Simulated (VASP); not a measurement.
# La2O3 (P-3m1) in VASP: single point with PBEsol

Aim: the single point of La2O3 with PBEsol.

All numbers are computed with VASP 6.6.1; they aren't measurements. Logs are shortened: lines on timing, memory, paths and dates and some standing lists are left out, and cuts for length are marked.

**1. The cell of the first run**

Symmetry: P-3m1, No. 164, trigonal system. The conventional cell has a = 3.906 Å, b = 3.906 Å, c = 6.041 Å, α = 90.00°, β = 90.00°, γ = 120.00°. Within 3.1 Å of La (site symmetry 3m) lie 7 O at 2.35 to 2.70 Å. Within 3.2 Å of O (site symmetry 3m) lie 4 La at 2.35 to 2.42 Å and 6 O at 2.86 to 3.11 Å. Within 3.6 Å of O (site symmetry -3m) lie 6 La at 2.70 Å and 6 O at 3.11 Å.

**2. Single point, PBEsol**

The input, INCAR:

```
PREC = Accurate
ENCUT = 520
EDIFF = 1E-7
ISMEAR = 0
SIGMA = 0.01
LREAL = Auto
LASPH = True
NELM = 80
ALGO = Normal
ISIF = 2
LWAVE = False
LCHARG = False
GGA = PS
NBANDS = 141
ISYM = 0
```

The input, KPOINTS:

```
Automatic mesh
0
Gamma
  2 1 1
  0.25 0.25 0.25
```

The input, POSCAR:

```
La2O3
1.0
    3.9062046750     -0.0000000290      0.0000000000
   -5.8593069373     10.1486174884      0.0000000000
    0.0000000000      0.0000000000     12.0820444400
La O
12 18
Direct
    0.6666666650      0.1111111100      0.3773100250
    0.3333333350      0.2222222233      0.1226899750
    0.6666666650      0.1111111100      0.8773100250
    0.3333333350      0.2222222233      0.6226899750
    0.6666666650      0.4444444433      0.3773100250
    0.3333333350      0.5555555567      0.1226899750
    0.6666666650      0.4444444433      0.8773100250
    0.3333333350      0.5555555567      0.6226899750
    0.6666666650      0.7777777767      0.3773100250
    0.3333333350      0.8888888900      0.1226899750
    0.6666666650      0.7777777767      0.8773100250
    0.3333333350      0.8888888900      0.6226899750
    0.6666666650      0.1111111100      0.1769983300
    0.3333333350      0.2222222233      0.3230016700
    0.0000000000      0.0000000000      0.0000000000
    0.6666666650      0.1111111100      0.6769983300
    0.3333333350      0.2222222233      0.8230016700
    0.0000000000      0.0000000000      0.5000000000
    0.6666666650      0.4444444433      0.1769983300
    0.3333333350      0.5555555567      0.3230016700
    0.0000000000      0.3333333333      0.0000000000
    0.6666666650      0.4444444433      0.6769983300
    0.3333333350      0.5555555567      0.8230016700
    0.0000000000      0.3333333333      0.5000000000
    0.6666666650      0.7777777767      0.1769983300
    0.3333333350      0.8888888900      0.3230016700
    0.0000000000      0.6666666667      0.0000000000
    0.6666666650      0.7777777767      0.6769983300
    0.3333333350      0.8888888900      0.8230016700
    0.0000000000      0.6666666667      0.5000000000
```

Potentials or basis: VASP PAW PBE potentials, release 64 (La, O).

On the command line:

```console
$ cat potpaw_PBE.64/La/POTCAR potpaw_PBE.64/O/POTCAR > POTCAR
$ mpirun -np 1 vasp_std > vasp.out
```

OUTCAR:

```text
PREC = Accurate
   ENCUT = 520
   EDIFF = 1E-7
   ISMEAR = 0
   LREAL = Auto
   LASPH = True
   NELM = 80
   ISIF = 2
   GGA = PS
   ISYM = 0

 ion  position               nearest neighbor table
   1  0.667  0.111  0.377-  26 2.35  14 2.35  14 2.35  13 2.42  18 2.70  18 2.70  24 2.70
   2  0.333  0.222  0.123-  19 2.35  13 2.35  13 2.35  14 2.42  21 2.70  21 2.70  15 2.70
   3  0.667  0.111  0.877-  29 2.35  17 2.35  17 2.35  16 2.42  15 2.70  15 2.70  21 2.70
   4  0.333  0.222  0.623-  22 2.35  16 2.35  16 2.35  17 2.42  24 2.70  24 2.70  18 2.70
   5  0.667  0.444  0.377-  14 2.35  20 2.35  20 2.35  19 2.42  24 2.70  24 2.70  30 2.70
   6  0.333  0.556  0.123-  25 2.35  19 2.35  19 2.35  20 2.42  27 2.70  27 2.70  21 2.70
   7  0.667  0.444  0.877-  17 2.35  23 2.35  23 2.35  22 2.42  21 2.70  21 2.70  27 2.70
   8  0.333  0.556  0.623-  28 2.35  22 2.35  22 2.35  23 2.42  30 2.70  30 2.70  24 2.70
   9  0.667  0.778  0.377-  20 2.35  26 2.35  26 2.35  25 2.42  30 2.70  30 2.70  18 2.70
  10  0.333  0.889  0.123-  13 2.35  25 2.35  25 2.35  26 2.42  15 2.70  15 2.70  27 2.70
  11  0.667  0.778  0.877-  23 2.35  29 2.35  29 2.35  28 2.42  27 2.70  27 2.70  15 2.70
  12  0.333  0.889  0.623-  16 2.35  28 2.35  28 2.35  29 2.42  18 2.70  18 2.70  30 2.70
  13  0.667  0.111  0.177-  10 2.35   2 2.35   2 2.35   1 2.42
  14  0.333  0.222  0.323-   5 2.35   1 2.35   1 2.35   2 2.42
  15  0.000  0.000  0.000-   3 2.70  10 2.70  10 2.70   3 2.70  11 2.70   2 2.70
  16  0.667  0.111  0.677-  12 2.35   4 2.35   4 2.35   3 2.42
  17  0.333  0.222  0.823-   7 2.35   3 2.35   3 2.35   4 2.42
  18  0.000  0.000  0.500-   1 2.70  12 2.70  12 2.70   1 2.70   4 2.70   9 2.70
  19  0.667  0.444  0.177-   2 2.35   6 2.35   6 2.35   5 2.42
  20  0.333  0.556  0.323-   9 2.35   5 2.35   5 2.35   6 2.42
  21  0.000  0.333  0.000-   2 2.70   7 2.70   2 2.70   7 2.70   3 2.70   6 2.70
  22  0.667  0.444  0.677-   4 2.35   8 2.35   8 2.35   7 2.42
  23  0.333  0.556  0.823-  11 2.35   7 2.35   7 2.35   8 2.42
  24  0.000  0.333  0.500-   4 2.70   5 2.70   4 2.70   5 2.70   1 2.70   8 2.70
  25  0.667  0.778  0.177-   6 2.35  10 2.35  10 2.35   9 2.42
  26  0.333  0.889  0.323-   1 2.35   9 2.35   9 2.35  10 2.42
  27  0.000  0.667  0.000-  11 2.70   6 2.70  11 2.70   6 2.70  10 2.70   7 2.70
  28  0.667  0.778  0.677-   8 2.35  12 2.35  12 2.35  11 2.42
  29  0.333  0.889  0.823-   3 2.35  11 2.35  11 2.35  12 2.42
  30  0.000  0.667  0.500-   9 2.70   8 2.70   9 2.70   8 2.70  12 2.70   5 2.70

IMPORTANT INFORMATION: All symmetrisations will be switched off!
NOSYMM: (Re-)initialisation of all symmetry stuff for point group C_1.

----------------------------------------------------------------------------------------

                                     Primitive cell

  volume of cell :     478.9634

  direct lattice vectors                    reciprocal lattice vectors
     3.906204675 -0.000000029  0.000000000     0.256002972  0.147803382  0.000000000
    -5.859306937 10.148617488  0.000000000     0.000000001  0.098535589  0.000000000
     0.000000000  0.000000000 12.082044440     0.000000000  0.000000000  0.082767449

  length of vectors
     3.906204675 11.718614027 12.082044440     0.295606768  0.098535589  0.082767449

  position of ions in fractional coordinates (direct lattice)
     0.666666665  0.111111110  0.377310025
     0.333333335  0.222222223  0.122689975
     0.666666665  0.111111110  0.877310025
     0.333333335  0.222222223  0.622689975
     0.666666665  0.444444443  0.377310025
     0.333333335  0.555555557  0.122689975
[... 22 lines left out ...]
     0.333333335  0.888888890  0.823001670
     1.000000000  0.666666667  0.500000000

  ion indices of the primitive-cell ions
   primitive index   ion index
                 1           1
                 2           2
                 3           3
                 4           4
                 5           5
                 6           6
[... 22 lines left out ...]
                29          29
                30          30

----------------------------------------------------------------------------------------

 KPOINTS: Automatic mesh

Automatic generation of k-mesh.
 Grid dimensions read from file:
 generate k-points for:    2    1    1

 Generating k-lattice:

  Cartesian coordinates                     Fractional coordinates (reciprocal lattice)
     0.128001486  0.073901691  0.000000000     0.500000000 -0.000000000  0.000000000
     0.000000001  0.098535589  0.000000000     0.000000000  1.000000000  0.000000000
     0.000000000  0.000000000  0.082767449     0.000000000  0.000000000  1.000000000

  Length of vectors
     0.147803384  0.098535589  0.082767449

  Shift w.r.t. Gamma in fractional coordinates (k-lattice)
     0.250000000  0.250000000  0.250000000

 -----------------------------------------------------------------------------
|                                                                             |
|           W    W    AA    RRRRR   N    N  II  N    N   GGGG   !!!           |
|           W    W   A  A   R    R  NN   N  II  NN   N  G    G  !!!           |
|           W    W  A    A  R    R  N N  N  II  N N  N  G       !!!           |
|           W WW W  AAAAAA  RRRRR   N  N N  II  N  N N  G  GGG   !            |
|           WW  WW  A    A  R   R   N   NN  II  N   NN  G    G                |
|           W    W  A    A  R    R  N    N  II  N    N   GGGG   !!!           |
|                                                                             |
|     Your reciprocal lattice and k-lattice belong to different lattice       |
|     classes:                                                                |
|                                                                             |
|        The reciprocal lattice is base centered orthorhombic,                |
|        whereas your k-lattice is simple monoclinic.                         |
|                                                                             |
|     Results are often still useful ...                                      |
|                                                                             |
 -----------------------------------------------------------------------------

 WARNING: IBZKPT: internal override: KBLOWUP is changed to .FALSE.
      ... skipping the blow-up phase ...

 Subroutine IBZKPT returns following result:
 ===========================================

 Found      2 irreducible k-points:

 Following reciprocal coordinates:
            Coordinates               Weight
  0.125000  0.250000  0.250000      1.000000
 -0.375000  0.250000  0.250000      1.000000
   k-points           NKPTS =      2   k-points in BZ     NKDIM =      2   number of bands    NBANDS=    141
   number of dos      NEDOS =    301   number of ions     NIONS =     30
   total plane-waves  NPLWV = 243000
   dimension x,y,z NGX =    30 NGY =   90 NGZ =   90
   dimension x,y,z NGXF=    60 NGYF=  180 NGZF=  180
   ions per type =              12  18
   NGX,Y,Z   is equivalent  to a cutoff of  12.77, 12.77, 12.38 a.u.
   NGXF,Y,Z  is equivalent  to a cutoff of  25.54, 25.54, 24.77 a.u.
 SYSTEM =  unknown system
   PREC   = accura    normal or accurate (medium, high low for compatibility)
   ISTART =      0    job   : 0-new  1-cont  2-samecut
   ICHARG =      2    charge: 1-file 2-atom 10-const
   ISPIN  =      1    spin polarized calculation?
   LNONCOLLINEAR =      F non collinear calculations
   LSORBIT =      F    spin-orbit coupling
   LASPH  =      T    aspherical Exc in radial PAW
   ENCUT  =  520.0 eV  38.22 Ry    6.18 a.u.   7.26 21.79 22.46*2*pi/ulx,y,z
   NELM   =     80;   NELMIN=  2; NELMDL= -5     # of ELM steps
   EDIFF  = 0.1E-06   stopping-criterion for ELM
   LREAL  =      T    real-space projection
   EDIFFG = 0.1E-05   stopping-criterion for IOM
   NSW    =      0    number of steps for IOM
   IBRION =     -1    ionic relax: 0-MD 1-quasi-New 2-CG
   NFREE  =      0    steps in history (QN), initial steepest desc. (CG)
   ISIF   =      2    stress and relaxation
   ISYM   =      0    0-nonsym 1-usesym 2-fastsym
   POTIM  = 0.5000    time-step for ionic-motion
   TEBEG  =    0.0;   TEEND  =   0.0 temperature during run
   PSTRESS=    0.0 pullay stress
   NELECT =     240.0000    total number of electrons
   NUPDOWN=      -1.0000    fix difference up-down
   EMIN   =  10.00;   EMAX   =-10.00  energy-range for DOS
   EFERMI =   0.00;   METHOD = LEGACY
   ISMEAR =     0;   SIGMA  =   0.01  broadening in eV -4-tet -1-fermi 0-gaus
   EFERMI_NEDOS =   21; number of points for ismear=-14 and -15
   IALGO  =     38    algorithm
   IMIX   =      4    mixing-type and parameters
     AMIX     =   0.40;   BMIX     =  1.00
     AMIX_MAG =   1.60;   BMIX_MAG =  1.00
  volume/ion in A,a.u.               =      15.97       107.74
  Fermi-wavevector in a.u.,A,eV,Ry     =   1.300303  2.457216 23.004556  1.690787
  Thomas-Fermi vector in A             =   2.431510
   LORBIT       =      0    0 simple, 1 ext, 2 COOP (PROOUT), +10 PAW based schemes
   GGA     = PS    functional components
   LHFCALC =     F    Hartree Fock is set to
   AEXX    =    0.0000 exact exchange contribution
   IVDW    =     0    specifies the selected vdW correction
   LEPSILON=     F    determine dielectric tensor
   LRPA    =     F    only Hartree local field effects (RPA)
 non-spin polarized calculation
 Gauss-broadening in eV      SIGMA  =   0.01
  energy-cutoff  :      520.00
  volume of cell :      478.96
 maximum number of plane-waves:     12902
 NGX is ok and might be reduce to    30
   NGX = 15   NGY = 43   NGZ = 45

 number of electron     239.9999828 magnetization

 Free energy of the ion-electron system (eV)
  ---------------------------------------------------
  ext. energy  EPLUGINS =         0.00000000
  ---------------------------------------------------
  free energy    TOTEN  =      -262.24076948 eV

  energy without entropy =     -262.24076948  energy(sigma->0) =     -262.24076948

 E-fermi :   6.1059     XC(G=0): -10.8439

 val. band max:        5.9693480418   @ k =  -0.3750   0.2500   0.2500
 cond. band min:       9.9442797048   @ k =  -0.3750   0.2500   0.2500
 fundamental gap:      3.9749316629
 Fermi energy:         6.1059216818

 k-point     1 :       0.1250    0.2500    0.2500
  band No.  band energies     occupation
      1     -23.5593      2.00000
      2     -23.5369      2.00000
      3     -23.4959      2.00000
      4     -23.4773      2.00000
      5     -23.3993      2.00000
      6     -23.3868      2.00000
[... 124 lines left out ...]
    131      10.8681      0.00000
    132      10.8694      0.00000

 k-point     2 :      -0.3750    0.2500    0.2500
  band No.  band energies     occupation
      1     -23.4483      2.00000
      2     -23.4131      2.00000
      3     -23.4057      2.00000
      4     -23.3813      2.00000
      5     -23.3438      2.00000
      6     -23.3424      2.00000
[... 124 lines left out ...]
    131      10.9372      0.00000
    132      11.0449      0.00000
 [bands above 132 left out]

------------------------ aborting loop because EDIFF is reached ----------------------------------------

  FORCE on cell =-STRESS in cart. coord.  units (eV):
  Direction    XX          YY          ZZ          XY          YZ          ZX
  --------------------------------------------------------------------------------------
  -------------------------------------------------------------------------------------
  Total       -0.5625830     -0.2133284     -0.7974627      0.0344824     -0.0302946     -0.0394616
  in kB       -1.8818929     -0.7136036     -2.6675874      0.1153469     -0.1013384     -0.1320027
  external PRESSURE =      -1.7543613 kB  Pullay stress =       0.0000000 kB

 VOLUME and BASIS-vectors are now :
 -----------------------------------------------------------------------------
  energy-cutoff  :      520.00
  volume of cell :      478.96
      direct lattice vectors                 reciprocal lattice vectors
     3.906204675 -0.000000029  0.000000000     0.256002972  0.147803382  0.000000000
    -5.859306937 10.148617488  0.000000000     0.000000001  0.098535589  0.000000000
     0.000000000  0.000000000 12.082044440     0.000000000  0.000000000  0.082767449

 POSITION                                       TOTAL-FORCE (eV/Angst)
 -----------------------------------------------------------------------------------
      1.95310      1.12762      4.55868        -0.007372      0.003894     -0.003812
      0.00000      2.25525      1.48235         0.007375     -0.003886      0.003817
      1.95310      1.12762     10.59970        -0.007364      0.003893     -0.003797
      0.00000      2.25525      7.52337         0.007359     -0.003884      0.003801
      0.00000      4.51050      4.55868        -0.007359      0.003877     -0.003804
     -1.95310      5.63812      1.48235         0.007364     -0.003861      0.003808
[... 22 lines left out ...]
     -3.90620      9.02099      9.94354         0.010693     -0.003967      0.009281
     -3.90620      6.76574      6.04102        -0.000000     -0.000001      0.000001
 -----------------------------------------------------------------------------------
    total drift:                                0.000009      0.000012      0.000007

  FREE ENERGIE OF THE ION-ELECTRON SYSTEM (eV)
  ---------------------------------------------------
  free  energy   TOTEN  =      -262.2407694783 eV

  energy  without entropy=     -262.2407694783  energy(sigma->0) =     -262.24076948
```

Run time: 12 min. Hardware: 1 thread of AMD EPYC 7R43 (Zen 3), shared host; peak memory 0.54 GiB.

Results:

- Free energy: -262.2408 eV
- Pressure: -0.2 GPa
- Largest force: 0.015 eV/Å
- Band gap on the k mesh: 3.98 eV

Forces in eV/Å, atoms in the order of the input:
```
La  -0.007  0.004 -0.004
La   0.007 -0.004  0.004
La  -0.007  0.004 -0.004
La   0.007 -0.004  0.004
La  -0.007  0.004 -0.004
La   0.007 -0.004  0.004
La  -0.007  0.004 -0.004
La   0.007 -0.004  0.004
La  -0.007  0.004 -0.004
La   0.007 -0.004  0.004
La  -0.007  0.004 -0.004
La   0.007 -0.004  0.004
O   -0.011  0.004 -0.009
O    0.011 -0.004  0.009
O    0.000  0.000  0.000
O   -0.011  0.004 -0.009
O    0.011 -0.004  0.009
O    0.000  0.000  0.000
O   -0.011  0.004 -0.009
O    0.011 -0.004  0.009
O    0.000  0.000  0.000
O   -0.011  0.004 -0.009
O    0.011 -0.004  0.009
O    0.000  0.000  0.000
O   -0.011  0.004 -0.009
O    0.011 -0.004  0.009
O    0.000  0.000  0.000
O   -0.011  0.004 -0.009
O    0.011 -0.004  0.009
O    0.000  0.000  0.000
```

Caveat: the k points lie up to 0.82 Å⁻¹ apart; the PAW data sets were made with another functional, which shifts forces and pressure a little; spin-orbit coupling is left out, which moves the levels of the heavy elements; a shifted mesh leaves out Γ, where band edges can lie.
